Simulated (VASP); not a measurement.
# Mn2CdTe3 (P-3m1) in VASP: single point with PBEsol+U

Aim: the single point of Mn2CdTe3 with PBEsol+U.

All numbers are computed with VASP 6.6.1; they aren't measurements. Logs are shortened: lines on timing, memory, paths and dates and some standing lists are left out, and cuts for length are marked.

## (1) The cell of the first run

The structure is trigonal, space group P-3m1 (No. 164). The conventional cell has a = 4.077 Å, b = 4.077 Å, c = 10.464 Å, α = 90.00°, β = 90.00°, γ = 120.00°. Within 3.7 Å of Mn (site symmetry 3m) lie 6 Te at 2.83 to 2.88 Å. Within 4.1 Å of Cd (site symmetry -3m) lie 6 Te at 3.09 Å and 6 Cd at 4.08 Å. Within 3.8 Å of Te (site symmetry -3m) lie 6 Mn at 2.88 Å. Within 3.7 Å of Te (site symmetry 3m) lie 3 Mn at 2.83 Å and 3 Cd at 3.09 Å.

## (2) Single point, PBEsol+U, collinear spin, antiferromagnetic start

Contents of INCAR:

```
SYSTEM = Mn2CdTe3
ALGO = Normal ; EDIFF = 1E-6
ENCUT = 520 ; GGA = PS
ISIF = 2 ; ISMEAR = -1
ISPIN = 2 ; LASPH = .TRUE.
LCHARG = .TRUE. ; LDAU = .TRUE.
LDAUJ = 0 0 0 ; LDAUL = 2 -1 -1
LDAUPRINT = 1 ; LDAUTYPE = 2
LDAUU = 4 0 0 ; LELF = .TRUE.
LMAXMIX = 4 ; LORBIT = 11
LREAL = .FALSE. ; LVHAR = .TRUE.
LWAVE = .FALSE. ; MAGMOM = 4.9 -4.9 0 0 0.02 -0.02
NBANDS = 41 ; NELM = 150
PREC = Accurate ; SIGMA = 0.1
```

Contents of KPOINTS:

```
k-points
0
G
  6 6 4
  0 0 0
```

Contents of POSCAR:

```
Mn2CdTe3
1.0
    4.0765743080      0.0000000000      0.0000000000
   -2.0382871540      3.5304169111      0.0000000000
    0.0000000000      0.0000000000     10.4642500000
Mn Cd Te
2 1 3
Direct
    0.3333333300      0.6666666700      0.6593670000
    0.6666666700      0.3333333300      0.3406330000
    0.0000000000      0.0000000000      0.0000000000
    0.0000000000      0.0000000000      0.5000000000
    0.3333333300      0.6666666700      0.1909090000
    0.6666666700      0.3333333300      0.8090910000
```

Potentials or basis: VASP PAW PBE potentials, release 64 (Mn_pv, Cd, Te).

The run is started by

```bash
cat potpaw_PBE.64/Mn_pv/POTCAR potpaw_PBE.64/Cd/POTCAR potpaw_PBE.64/Te/POTCAR > POTCAR
mpirun -np 1 vasp_std > vasp.out
```

OUTCAR:

```text
SYSTEM = Mn2CdTe3
   EDIFF = 1E-6
   ENCUT = 520
   GGA = PS
   ISIF = 2
   ISMEAR = -1
   ISPIN = 2
   LASPH = .TRUE.
   LORBIT = 11
   LREAL = .FALSE.
   NELM = 150
   PREC = Accurate

 ion  position               nearest neighbor table
   1  0.333  0.667  0.659-   6 2.83   6 2.83   6 2.83   4 2.88   4 2.88   4 2.88
   2  0.667  0.333  0.341-   5 2.83   5 2.83   5 2.83   4 2.88   4 2.88   4 2.88
   3  0.000  0.000  0.000-   5 3.09   6 3.09   5 3.09   6 3.09   6 3.09   5 3.09
   4  0.000  0.000  0.500-   1 2.88   2 2.88   1 2.88   2 2.88   2 2.88   1 2.88
   5  0.333  0.667  0.191-   2 2.83   2 2.83   2 2.83   3 3.09   3 3.09   3 3.09
   6  0.667  0.333  0.809-   1 2.83   1 2.83   1 2.83   3 3.09   3 3.09   3 3.09

  LATTYP: Found a hexagonal cell.
 ALAT       =     4.0765743080
 C/A-ratio  =     2.5669224229

  Lattice vectors:

 A1 = (   4.0765743080,   0.0000000000,   0.0000000000)
 A2 = (  -2.0382871540,   3.5304169111,   0.0000000000)
 A3 = (   0.0000000000,   0.0000000000,  10.4642500000)

Analysis of symmetry for initial positions (statically):
=====================================================================
 Subroutine PRICEL returns:
 Original cell was already a primitive cell.

 Routine SETGRP: Setting up the symmetry group for a
 hexagonal supercell.

 Subroutine GETGRP returns: Found 12 space group operations
 (whereof 12 operations were pure point group operations)
 out of a pool of 24 trial point group operations.

The static configuration has the point symmetry D_3d.

Analysis of symmetry for dynamics (positions and initial velocities):
=====================================================================
 Subroutine PRICEL returns:
 Original cell was already a primitive cell.

 Routine SETGRP: Setting up the symmetry group for a
 hexagonal supercell.

 Subroutine GETGRP returns: Found 12 space group operations
 (whereof 12 operations were pure point group operations)
 out of a pool of 24 trial point group operations.

The dynamic configuration has the point symmetry D_3d.

Analysis of structural, dynamic, and magnetic symmetry:
=====================================================================
 Subroutine PRICEL returns:
 Original cell was already a primitive cell.

 Routine SETGRP: Setting up the symmetry group for a
 hexagonal supercell.

 Subroutine GETGRP returns: Found 12 space group operations
 (whereof 12 operations were pure point group operations)
 out of a pool of 24 trial point group operations.

The overall configuration has the point symmetry D_3d.

 Subroutine INISYM returns: Found 12 space group operations
 (whereof 12 operations are pure point group operations),
 and found     1 'primitive' translations

----------------------------------------------------------------------------------------

                                     Primitive cell

  volume of cell :     150.6016

  direct lattice vectors                    reciprocal lattice vectors
     4.076574308  0.000000000  0.000000000     0.245304004  0.141626333  0.000000000
    -2.038287154  3.530416911  0.000000000     0.000000000  0.283252665  0.000000000
     0.000000000  0.000000000 10.464250000     0.000000000  0.000000000  0.095563466

  length of vectors
[... 158 lines left out ...]
  o =  0.1068  v =  0.0000  0.0000  0.0000  0.0000  0.0000  0.5831 -0.0000 -0.0000 -0.8124 -0.0000      0.0000  0.0000  0.0000  0.0000  0.0000  0.0000  0.0000  0.0000  0.0000  0.0000
  o =  0.9262  v = -0.0000  0.4891  0.0000 -0.0000  0.8723  0.0000  0.0000  0.0000  0.0000  0.0000      0.0000  0.0000  0.0000  0.0000  0.0000  0.0000  0.0000  0.0000  0.0000  0.0000
  o =  0.9262  v = -0.8723 -0.0000 -0.0000 -0.4891 -0.0000  0.0000  0.0000  0.0000  0.0000  0.0000      0.0000  0.0000  0.0000  0.0000  0.0000  0.0000  0.0000  0.0000  0.0000  0.0000
  o =  0.9268  v = -0.0000 -0.0000  1.0000 -0.0000 -0.0000  0.0000  0.0000  0.0000  0.0000  0.0000      0.0000  0.0000  0.0000  0.0000  0.0000  0.0000  0.0000  0.0000  0.0000  0.0000
  o =  0.9362  v =  0.0000  0.8723  0.0000 -0.0000 -0.4891  0.0000  0.0000  0.0000  0.0000  0.0000      0.0000  0.0000  0.0000  0.0000  0.0000  0.0000  0.0000  0.0000  0.0000  0.0000
  o =  0.9362  v = -0.4891  0.0000  0.0000  0.8723 -0.0000  0.0000  0.0000  0.0000  0.0000  0.0000      0.0000  0.0000  0.0000  0.0000  0.0000  0.0000  0.0000  0.0000  0.0000  0.0000

atom =   2  type =  1  l = 2

 onsite density matrix

spin component  1

  0.0477  0.0000 -0.0000 -0.0424 -0.0000
  0.0000  0.0763  0.0000 -0.0000 -0.0424
 -0.0000  0.0000  0.0160 -0.0000 -0.0000
 -0.0424 -0.0000 -0.0000  0.0763 -0.0000
 -0.0000 -0.0424 -0.0000 -0.0000  0.0477

spin component  2

  0.9286  0.0000  0.0000 -0.0043  0.0000
  0.0000  0.9338  0.0000  0.0000 -0.0043
  0.0000  0.0000  0.9268  0.0000 -0.0000
 -0.0043  0.0000  0.0000  0.9338 -0.0000
  0.0000 -0.0043 -0.0000 -0.0000  0.9286

 occupancies and eigenvectors

  o =  0.0160  v = -0.0000 -0.0000 -1.0000 -0.0000 -0.0000  0.0000  0.0000  0.0000  0.0000  0.0000      0.0000  0.0000  0.0000  0.0000  0.0000  0.0000  0.0000  0.0000  0.0000  0.0000
  o =  0.0172  v =  0.0000  0.5831 -0.0000  0.0000  0.8124  0.0000  0.0000  0.0000  0.0000  0.0000      0.0000  0.0000  0.0000  0.0000  0.0000  0.0000  0.0000  0.0000  0.0000  0.0000
  o =  0.0172  v = -0.8124  0.0000  0.0000 -0.5831  0.0000  0.0000  0.0000  0.0000  0.0000  0.0000      0.0000  0.0000  0.0000  0.0000  0.0000  0.0000  0.0000  0.0000  0.0000  0.0000
  o =  0.1068  v =  0.0000  0.8124  0.0000 -0.0000 -0.5831  0.0000  0.0000  0.0000  0.0000  0.0000      0.0000  0.0000  0.0000  0.0000  0.0000  0.0000  0.0000  0.0000  0.0000  0.0000
  o =  0.1068  v = -0.5831  0.0000 -0.0000  0.8124 -0.0000  0.0000  0.0000  0.0000  0.0000  0.0000      0.0000  0.0000  0.0000  0.0000  0.0000  0.0000  0.0000  0.0000  0.0000  0.0000
  o =  0.9262  v =  0.0000  0.0000  0.0000  0.0000  0.0000  0.0000  0.4891  0.0000  0.0000  0.8723      0.0000  0.0000  0.0000  0.0000  0.0000  0.0000  0.0000  0.0000  0.0000  0.0000
  o =  0.9262  v =  0.0000  0.0000  0.0000  0.0000  0.0000 -0.8723  0.0000  0.0000 -0.4891  0.0000      0.0000  0.0000  0.0000  0.0000  0.0000  0.0000  0.0000  0.0000  0.0000  0.0000
  o =  0.9268  v =  0.0000  0.0000  0.0000  0.0000  0.0000  0.0000 -0.0000  1.0000  0.0000 -0.0000      0.0000  0.0000  0.0000  0.0000  0.0000  0.0000  0.0000  0.0000  0.0000  0.0000
  o =  0.9362  v =  0.0000  0.0000  0.0000  0.0000  0.0000 -0.0000  0.8723  0.0000  0.0000 -0.4891      0.0000  0.0000  0.0000  0.0000  0.0000  0.0000  0.0000  0.0000  0.0000  0.0000
  o =  0.9362  v =  0.0000  0.0000  0.0000  0.0000  0.0000 -0.4891 -0.0000 -0.0000  0.8723  0.0000      0.0000  0.0000  0.0000  0.0000  0.0000  0.0000  0.0000  0.0000  0.0000  0.0000

 number of electron      56.0000066 magnetization       0.0000000

 Free energy of the ion-electron system (eV)
  ---------------------------------------------------
  ext. energy  EPLUGINS =         0.00000000
  ---------------------------------------------------
  free energy    TOTEN  =       -28.61018743 eV

  energy without entropy =      -28.57253267  energy(sigma->0) =      -28.59136005

 E-fermi :   6.0126     XC(G=0): -10.1967

 val. band max:        5.9299924373   @ k =   0.1667  -0.0000   0.5000
 cond. band min:       6.0177575970   @ k =   0.0000   0.0000   0.5000
 fundamental gap:      0.0877651597
 Fermi energy:         6.0125710743

 spin component 1

 k-point     1 :       0.0000    0.0000    0.0000
  band No.  band energies     occupation
      1     -44.7855      1.00000
      2     -44.7855      1.00000
      3     -44.7822      1.00000
      4     -40.1068      1.00000
      5     -40.1068      1.00000
      6     -40.0980      1.00000
[... 1021 lines left out ...]
     39      10.5922      0.00000
     40      13.2616      0.00000
 Fermi energy:         6.0125710743

 spin component 2

 k-point     1 :       0.0000    0.0000    0.0000
  band No.  band energies     occupation
      1     -44.7855      1.00000
      2     -44.7855      1.00000
      3     -44.7822      1.00000
      4     -40.1068      1.00000
      5     -40.1068      1.00000
      6     -40.0980      1.00000
[... 1021 lines left out ...]
     39      10.5922      0.00000
     40      13.2616      0.00000
 [bands above 40 left out]

------------------------ aborting loop because EDIFF is reached ----------------------------------------

  FORCE on cell =-STRESS in cart. coord.  units (eV):
  Direction    XX          YY          ZZ          XY          YZ          ZX
  --------------------------------------------------------------------------------------
  -------------------------------------------------------------------------------------
  Total        2.0233348      2.0233348      0.0730797     -0.0000000     -0.0000000      0.0000000
  in kB       21.5252829     21.5252829      0.7774594     -0.0000000     -0.0000000      0.0000000
  external PRESSURE =      14.6093418 kB  Pullay stress =       0.0000000 kB

 VOLUME and BASIS-vectors are now :
 -----------------------------------------------------------------------------
  energy-cutoff  :      520.00
  volume of cell :      150.60
      direct lattice vectors                 reciprocal lattice vectors
     4.076574308  0.000000000  0.000000000     0.245304004  0.141626333  0.000000000
    -2.038287154  3.530416911  0.000000000     0.000000000  0.283252665  0.000000000
     0.000000000  0.000000000 10.464250000     0.000000000  0.000000000  0.095563466

 POSITION                                       TOTAL-FORCE (eV/Angst)
 -----------------------------------------------------------------------------------
     -0.00000      2.35361      6.89978         0.000000     -0.000000     -0.079367
      2.03829      1.17681      3.56447         0.000000      0.000000      0.079367
      0.00000      0.00000      0.00000        -0.000000      0.000000      0.000000
      0.00000      0.00000      5.23212        -0.000000      0.000000      0.000000
     -0.00000      2.35361      1.99772        -0.000000      0.000000     -0.822197
      2.03829      1.17681      8.46653        -0.000000     -0.000000      0.822197
 -----------------------------------------------------------------------------------
    total drift:                                0.000000      0.000000      0.000000

  FREE ENERGIE OF THE ION-ELECTRON SYSTEM (eV)
  ---------------------------------------------------
  free  energy   TOTEN  =       -28.6101874289 eV

  energy  without entropy=      -28.5725326700  energy(sigma->0) =      -28.59136005

 total charge

# of ion       s       p       d       tot
------------------------------------------
    1        0.254   6.179   4.898  11.331
    2        0.254   6.179   4.898  11.331
    3        0.458   0.214   9.544  10.216
    4        1.353   2.101   0.030   3.484
    5        1.365   2.046   0.028   3.439
    6        1.365   2.046   0.028   3.439
--------------------------------------------------
tot          5.049  18.766  19.426  43.240

 magnetization (x)

# of ion       s       p       d       tot
------------------------------------------
    1        0.041   0.031   4.377   4.449
    2       -0.041  -0.031  -4.377  -4.449
    3        0.000   0.000   0.000   0.000
    4        0.000   0.000   0.000   0.000
    5       -0.009   0.038  -0.006   0.023
    6        0.009  -0.038   0.006  -0.023
--------------------------------------------------
tot          0.000   0.000  -0.000  -0.000
```

It took 5 min on 1 thread of Intel Xeon Platinum 8259CL at 2.50GHz (Skylake/Cascade Lake), shared host; peak memory 0.45 GiB.

What came out:

```yaml
Free_energy: -28.6102 eV
Pressure: 1.5 GPa
Largest_force: 0.822 eV/Å
Band_gap_on_the_k_mesh: zero (filled and empty bands overlap)
Net_moment: 0.00 μB per cell
Site_moments: Mn +4.45, -4.45; Cd +0.00; Te +0.00, +0.02, -0.02 μB
Valence_electrons_inside_the_program's_atomic_spheres: Mn 11.33; Cd 10.22; Te 3.48, 3.44 (each value once)
```

Forces on the atoms (eV/Å):
```
Mn   0.000  0.000 -0.079
Mn   0.000  0.000  0.079
Cd   0.000  0.000  0.000
Te   0.000  0.000  0.000
Te   0.000  0.000 -0.822
Te   0.000  0.000  0.822
```

Stress tensor (GPa, compression positive):
```
2.15 0.00 0.00
0.00 2.15 0.00
0.00 0.00 0.08
```

Eigenvalues of the final occupation matrices:
```csv
site,spin,trace,eigenvalues
site 1 d,1,4.65,0.93 0.93 0.93 0.94 0.94
site 1 d,2,0.26,0.02 0.02 0.02 0.11 0.11
site 2 d,1,0.26,0.02 0.02 0.02 0.11 0.11
site 2 d,2,4.65,0.93 0.93 0.93 0.94 0.94
```

Caveat: the antiferromagnetic order is the one typed at the start, and another may lie lower; the PAW data sets were made with another functional, which shifts forces and pressure a little; spin-orbit coupling is left out, which moves the levels of the heavy elements; the U is typed as a test and isn't derived for this compound. The state reached can hang on the start; a lower one may exist.

The gap in the log of VASP goes by the Fermi energy; the results here count the filled bands.